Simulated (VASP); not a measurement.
# SrPb (Cmcm) in VASP: single point with PBEsol

Aim: the single point of SrPb with PBEsol.

All numbers are computed with VASP 6.6.1; they aren't measurements. Logs are shortened: lines on timing, memory, paths and dates and some standing lists are left out, and cuts for length are marked.

### 1 The cell of the first run

The structure is orthorhombic, space group Cmcm (No. 63). The conventional cell has a = 5.033 Å, b = 12.196 Å, c = 4.610 Å, α = 90.00°, β = 90.00°, γ = 90.00°. Within 4.7 Å of Sr (site symmetry m2m) lie 7 Pb at 3.43 to 3.67 Å and 8 Sr at 4.00 to 4.61 Å. Within 4.1 Å of Pb (site symmetry m2m) lie 2 Pb at 3.09 Å and 7 Sr at 3.43 to 3.67 Å.

### 2 Single point, PBEsol

Contents of INCAR:

```
PREC = Accurate
ENCUT = 520
EDIFF = 1E-6
ISMEAR = 0
SIGMA = 0.1
LREAL = False
LASPH = True
NELM = 80
ALGO = Fast
ISIF = 2
LWAVE = False
LCHARG = True
GGA = PS
LELF = True
LVHAR = True
NBANDS = 32
```

Contents of KPOINTS:

```
Automatic mesh
0
Gamma
  10 10 10
```

Contents of POSCAR:

```
SrPb
1.0
    2.5163680587     -6.0980916580      0.0000000000
    2.5163680587      6.0980916580      0.0000000000
    0.0000000000      0.0000000000      4.6101501232
Sr Pb
2 2
Direct
    0.8659520503      0.1340479497      0.2500000000
    0.1340479497      0.8659520503      0.7500000000
    0.5845050785      0.4154949215      0.2500000000
    0.4154949215      0.5845050785      0.7500000000
```

Potentials or basis: VASP PAW PBE potentials, release 64 (Sr_sv, Pb_d).

Run with:

```console
cat potpaw_PBE.64/Sr_sv/POTCAR potpaw_PBE.64/Pb_d/POTCAR > POTCAR
mpirun -np 1 vasp_std > vasp.out
```

OUTCAR:

```text
PREC = Accurate
   ENCUT = 520
   EDIFF = 1E-6
   ISMEAR = 0
   LREAL = False
   LASPH = True
   NELM = 80
   ISIF = 2
   GGA = PS

 ion  position               nearest neighbor table
   1  0.866  0.134  0.250-   3 3.43   4 3.47   4 3.47   4 3.47   4 3.47   3 3.67   3 3.67   2 4.00
                             2 4.00   2 4.43   2 4.43   2 4.43   2 4.43
   2  0.134  0.866  0.750-   4 3.43   3 3.47   3 3.47   3 3.47   3 3.47   4 3.67   4 3.67   1 4.00
                             1 4.00   1 4.43   1 4.43   1 4.43   1 4.43
   3  0.585  0.415  0.250-   4 3.09   4 3.09   1 3.43   2 3.47   2 3.47   2 3.47   2 3.47   1 3.67
                             1 3.67
   4  0.415  0.585  0.750-   3 3.09   3 3.09   2 3.43   1 3.47   1 3.47   1 3.47   1 3.47   2 3.67
                             2 3.67

  LATTYP: Found a base centered orthorhombic cell.
 ALAT       =     5.0327361174
 B/A-ratio  =     2.4233703162
 C/A-ratio  =     0.9160325548

  Lattice vectors:

 A1 = (   2.5163680587,  -6.0980916580,   0.0000000000)
 A2 = (   2.5163680587,   6.0980916580,   0.0000000000)
 A3 = (   0.0000000000,   0.0000000000,   4.6101501232)

Analysis of symmetry for initial positions (statically):
=====================================================================
 Subroutine PRICEL returns:
 Original cell was already a primitive cell.

 Routine SETGRP: Setting up the symmetry group for a
 base centered orthorhombic supercell.

 Subroutine GETGRP returns: Found  8 space group operations
 (whereof  4 operations were pure point group operations)
 out of a pool of  8 trial point group operations.

The static configuration has the point symmetry C_2h.
 The point group associated with its full space group is D_2h.

Analysis of symmetry for dynamics (positions and initial velocities):
=====================================================================
 Subroutine PRICEL returns:
 Original cell was already a primitive cell.

 Routine SETGRP: Setting up the symmetry group for a
 base centered orthorhombic supercell.

 Subroutine GETGRP returns: Found  8 space group operations
 (whereof  4 operations were pure point group operations)
 out of a pool of  8 trial point group operations.

The dynamic configuration has the point symmetry C_2h.
 The point group associated with its full space group is D_2h.

 Subroutine INISYM returns: Found  8 space group operations
 (whereof  4 operations are pure point group operations),
 and found     1 'primitive' translations

----------------------------------------------------------------------------------------

                                     Primitive cell

  volume of cell :     141.4859

  direct lattice vectors                    reciprocal lattice vectors
     2.516368059 -6.098091658  0.000000000     0.198699073 -0.081992864  0.000000000
     2.516368059  6.098091658  0.000000000     0.198699073  0.081992864  0.000000000
     0.000000000  0.000000000  4.610150123     0.000000000  0.000000000  0.216912676

  length of vectors
     6.596880329  6.596880329  4.610150123     0.214951509  0.214951509  0.216912676

  position of ions in fractional coordinates (direct lattice)
     0.865952050  0.134047950  0.250000000
     0.134047950  0.865952050  0.750000000
     0.584505079  0.415494921  0.250000000
     0.415494921  0.584505079  0.750000000

  ion indices of the primitive-cell ions
   primitive index   ion index
                 1           1
                 2           2
                 3           3
                 4           4

----------------------------------------------------------------------------------------

 KPOINTS: Automatic mesh

Automatic generation of k-mesh.
 Grid dimensions read from file:
 generate k-points for:   10   10   10

 Generating k-lattice:

  Cartesian coordinates                     Fractional coordinates (reciprocal lattice)
     0.019869907 -0.008199286  0.000000000     0.100000000 -0.000000000  0.000000000
     0.019869907  0.008199286  0.000000000    -0.000000000  0.100000000  0.000000000
     0.000000000  0.000000000  0.021691268     0.000000000  0.000000000  0.100000000

  Length of vectors
     0.021495151  0.021495151  0.021691268

  Shift w.r.t. Gamma in fractional coordinates (k-lattice)
     0.000000000  0.000000000  0.000000000

 Subroutine IBZKPT returns following result:
 ===========================================

 Found    186 irreducible k-points:

 Following reciprocal coordinates:
            Coordinates               Weight
  0.000000  0.000000  0.000000      1.000000
  0.100000 -0.000000  0.000000      4.000000
  0.200000 -0.000000  0.000000      4.000000
  0.300000  0.000000  0.000000      4.000000
  0.400000  0.000000  0.000000      4.000000
  0.500000  0.000000  0.000000      2.000000
[... 16 lines left out ...]
  0.300000  0.300000  0.000000      2.000000
  0.400000  0.300000  0.000000      4.000000
 [... further k-points ...]
   k-points           NKPTS =    186   k-points in BZ     NKDIM =    186   number of bands    NBANDS=     32
   number of dos      NEDOS =    301   number of ions     NIONS =      4
   total plane-waves  NPLWV =  90000
   dimension x,y,z NGX =    50 NGY =   50 NGZ =   36
   dimension x,y,z NGXF=   100 NGYF=  100 NGZF=   72
   ions per type =               2   2
   NGX,Y,Z   is equivalent  to a cutoff of  12.60, 12.60, 12.98 a.u.
   NGXF,Y,Z  is equivalent  to a cutoff of  25.20, 25.20, 25.96 a.u.
 SYSTEM =  unknown system
   PREC   = accura    normal or accurate (medium, high low for compatibility)
   ISTART =      0    job   : 0-new  1-cont  2-samecut
   ICHARG =      2    charge: 1-file 2-atom 10-const
   ISPIN  =      1    spin polarized calculation?
   LNONCOLLINEAR =      F non collinear calculations
   LSORBIT =      F    spin-orbit coupling
   LASPH  =      T    aspherical Exc in radial PAW
   ENCUT  =  520.0 eV  38.22 Ry    6.18 a.u.  12.27 12.27  8.57*2*pi/ulx,y,z
   NELM   =     80;   NELMIN=  2; NELMDL= -5     # of ELM steps
   EDIFF  = 0.1E-05   stopping-criterion for ELM
   LREAL  =      F    real-space projection
   EDIFFG = 0.1E-04   stopping-criterion for IOM
   NSW    =      0    number of steps for IOM
   IBRION =     -1    ionic relax: 0-MD 1-quasi-New 2-CG
   NFREE  =      0    steps in history (QN), initial steepest desc. (CG)
   ISIF   =      2    stress and relaxation
   ISYM   =      2    0-nonsym 1-usesym 2-fastsym
   POTIM  = 0.5000    time-step for ionic-motion
   TEBEG  =    0.0;   TEEND  =   0.0 temperature during run
   PSTRESS=    0.0 pullay stress
   NELECT =      48.0000    total number of electrons
   NUPDOWN=      -1.0000    fix difference up-down
   EMIN   =  10.00;   EMAX   =-10.00  energy-range for DOS
   EFERMI =   0.00;   METHOD = LEGACY
   ISMEAR =     0;   SIGMA  =   0.10  broadening in eV -4-tet -1-fermi 0-gaus
   EFERMI_NEDOS =   21; number of points for ismear=-14 and -15
   IALGO  =     68    algorithm
   IMIX   =      4    mixing-type and parameters
     AMIX     =   0.40;   BMIX     =  1.00
     AMIX_MAG =   1.60;   BMIX_MAG =  1.00
  volume/ion in A,a.u.               =      35.37       238.70
  Fermi-wavevector in a.u.,A,eV,Ry     =   1.141785  2.157660 17.737536  1.303672
  Thomas-Fermi vector in A             =   2.278484
   LORBIT       =      0    0 simple, 1 ext, 2 COOP (PROOUT), +10 PAW based schemes
   GGA     = PS    functional components
   LHFCALC =     F    Hartree Fock is set to
   AEXX    =    0.0000 exact exchange contribution
   IVDW    =     0    specifies the selected vdW correction
   LEPSILON=     F    determine dielectric tensor
   LRPA    =     F    only Hartree local field effects (RPA)
 non-spin polarized calculation
 RMM-DIIS sequential band-by-band and
 Gauss-broadening in eV      SIGMA  =   0.10
  energy-cutoff  :      520.00
  volume of cell :      141.49
 maximum number of plane-waves:      3843
 NGX is ok and might be reduce to    50
   NGX = 25   NGY = 25   NGZ = 17

 number of electron      48.0000004 magnetization

 Free energy of the ion-electron system (eV)
  ---------------------------------------------------
  ext. energy  EPLUGINS =         0.00000000
  ---------------------------------------------------
  free energy    TOTEN  =       -14.00690459 eV

  energy without entropy =      -13.99736710  energy(sigma->0) =      -14.00213584

 E-fermi :   4.3766     XC(G=0):  -9.1489

 val. band max:        4.3743447911   @ k =   0.1000   0.1000   0.3000
 cond. band min:       4.3819328559   @ k =  -0.3000   0.2000   0.2000
 fundamental gap:      0.0075880648
 Fermi energy:         4.3766062664

 k-point     1 :       0.0000    0.0000    0.0000
  band No.  band energies     occupation
      1     -31.5148      2.00000
      2     -31.4967      2.00000
      3     -13.7013      2.00000
      4     -13.5863      2.00000
      5     -13.5564      2.00000
      6     -13.5492      2.00000
[... 24 lines left out ...]
     31       7.7283      0.00000
     32       7.9476      0.00000

 k-point     2 :       0.1000   -0.0000    0.0000
  band No.  band energies     occupation
      1     -31.5144      2.00000
      2     -31.4969      2.00000
      3     -13.6997      2.00000
      4     -13.5907      2.00000
      5     -13.5616      2.00000
      6     -13.5516      2.00000
[... 24 lines left out ...]
     31       7.8930      0.00000
     32       8.1867      0.00000

 k-point     3 :       0.2000   -0.0000    0.0000
  band No.  band energies     occupation
      1     -31.5136      2.00000
      2     -31.4974      2.00000
      3     -13.6952      2.00000
      4     -13.6030      2.00000
      5     -13.5744      2.00000
      6     -13.5574      2.00000
[... 24 lines left out ...]
     31       8.0050      0.00000
     32       8.3649      0.00000

 k-point     4 :       0.3000    0.0000    0.0000
  band No.  band energies     occupation
      1     -31.5124      2.00000
      2     -31.4982      2.00000
      3     -13.6894      2.00000
      4     -13.6196      2.00000
      5     -13.5879      2.00000
      6     -13.5640      2.00000
[... 24 lines left out ...]
     31       8.2755      0.00000
     32       8.5865      0.00000

 k-point     5 :       0.4000    0.0000    0.0000
  band No.  band energies     occupation
      1     -31.5114      2.00000
      2     -31.4989      2.00000
      3     -13.6844      2.00000
      4     -13.6345      2.00000
      5     -13.5966      2.00000
      6     -13.5686      2.00000
[... 584 lines left out ...]
     31       8.0770      0.00000
     32       8.1123      0.00000

 k-point    22 :      -0.2000    0.2000    0.0000
  band No.  band energies     occupation
      1     -31.5132      2.00000
      2     -31.4982      2.00000
      3     -13.6890      2.00000
      4     -13.5912      2.00000
      5     -13.5483      2.00000
      6     -13.5414      2.00000
[... 24 lines left out ...]
     31       7.7822      0.00000
     32       7.8386      0.00000

 k-point    23 :       0.3000    0.3000    0.0000
  band No.  band energies     occupation
      1     -31.5101      2.00000
      2     -31.5002      2.00000
      3     -13.6894      2.00000
      4     -13.6081      2.00000
      5     -13.5998      2.00000
      6     -13.5616      2.00000
[... 24 lines left out ...]
     31       8.1678      0.00000
     32       8.9346      0.00000

 k-point    24 :       0.4000    0.3000    0.0000
  band No.  band energies     occupation
      1     -31.5095      2.00000
      2     -31.5011      2.00000
      3     -13.6789      2.00000
      4     -13.6062      2.00000
      5     -13.5817      2.00000
      6     -13.5514      2.00000
[... 24 lines left out ...]
     31       8.3137      0.00000
     32       8.8160      0.00000

 [... further k-points ...]

------------------------ aborting loop because EDIFF is reached ----------------------------------------

  FORCE on cell =-STRESS in cart. coord.  units (eV):
  Direction    XX          YY          ZZ          XY          YZ          ZX
  --------------------------------------------------------------------------------------
  -------------------------------------------------------------------------------------
  Total        0.0190823      0.0085422      0.0103796      0.0000000      0.0000000      0.0000000
  in kB        0.2160871      0.0967310      0.1175382      0.0000000      0.0000000      0.0000000
  external PRESSURE =       0.1434521 kB  Pullay stress =       0.0000000 kB

 VOLUME and BASIS-vectors are now :
 -----------------------------------------------------------------------------
  energy-cutoff  :      520.00
  volume of cell :      141.49
      direct lattice vectors                 reciprocal lattice vectors
     2.516368059 -6.098091658  0.000000000     0.198699073 -0.081992864  0.000000000
     2.516368059  6.098091658  0.000000000     0.198699073  0.081992864  0.000000000
     0.000000000  0.000000000  4.610150123     0.000000000  0.000000000  0.216912676

 POSITION                                       TOTAL-FORCE (eV/Angst)
 -----------------------------------------------------------------------------------
      2.51637     -4.46322      1.15254         0.000000     -0.002533     -0.000000
      2.51637      4.46322      3.45761         0.000000      0.002533     -0.000000
      2.51637     -1.03064      1.15254         0.000000     -0.002155     -0.000000
      2.51637      1.03064      3.45761         0.000000      0.002155      0.000000
 -----------------------------------------------------------------------------------
    total drift:                               -0.000000     -0.000000      0.000000

  FREE ENERGIE OF THE ION-ELECTRON SYSTEM (eV)
  ---------------------------------------------------
  free  energy   TOTEN  =       -14.0069045873 eV

  energy  without entropy=      -13.9973670991  energy(sigma->0) =      -14.00213584
```

Run time: 50 min. Hardware: 1 thread of Intel Xeon Platinum 8488C (Sapphire Rapids), shared host; peak memory 0.83 GiB.

What came out:

- Free energy: -14.0069 eV
- Pressure: 0.0 GPa
- Band gap on the k mesh: zero (bands 24 and 25 overlap by 1.23 eV)

Forces on the atoms (eV/Å):
```
Sr   0.000 -0.003  0.000
Sr   0.000  0.003  0.000
Pb   0.000 -0.002  0.000
Pb   0.000  0.002  0.000
```

Levels at points of the mesh, in eV from the Fermi level:
```tsv
k point	band 21	band 22	band 23	band 24	band 25	band 26	band 27	band 28
(0.00, 0.00, 0.00)	-2.12	-1.19	-0.79	0.18	0.74	0.95	2.01	2.17
(0.50, 0.00, 0.00)	-3.30	-2.04	-1.28	-0.93	0.80	1.10	2.09	2.77
(0.50, 0.50, 0.00)	-1.09	-1.07	-0.86	-0.76	0.30	1.87	1.93	1.94
(0.00, 0.00, 0.50)	-2.29	-2.29	-0.93	-0.93	-0.28	-0.28	2.21	2.21
(0.50, 0.00, 0.50)	-2.27	-2.27	-1.43	-1.43	0.25	0.25	2.88	2.88
(0.50, 0.50, 0.50)	-3.25	-3.25	-0.67	-0.67	0.98	0.98	2.77	2.77
```

Caveat: the PAW data sets were made with another functional, which shifts forces and pressure a little; spin-orbit coupling is left out, which moves the levels of the heavy elements.
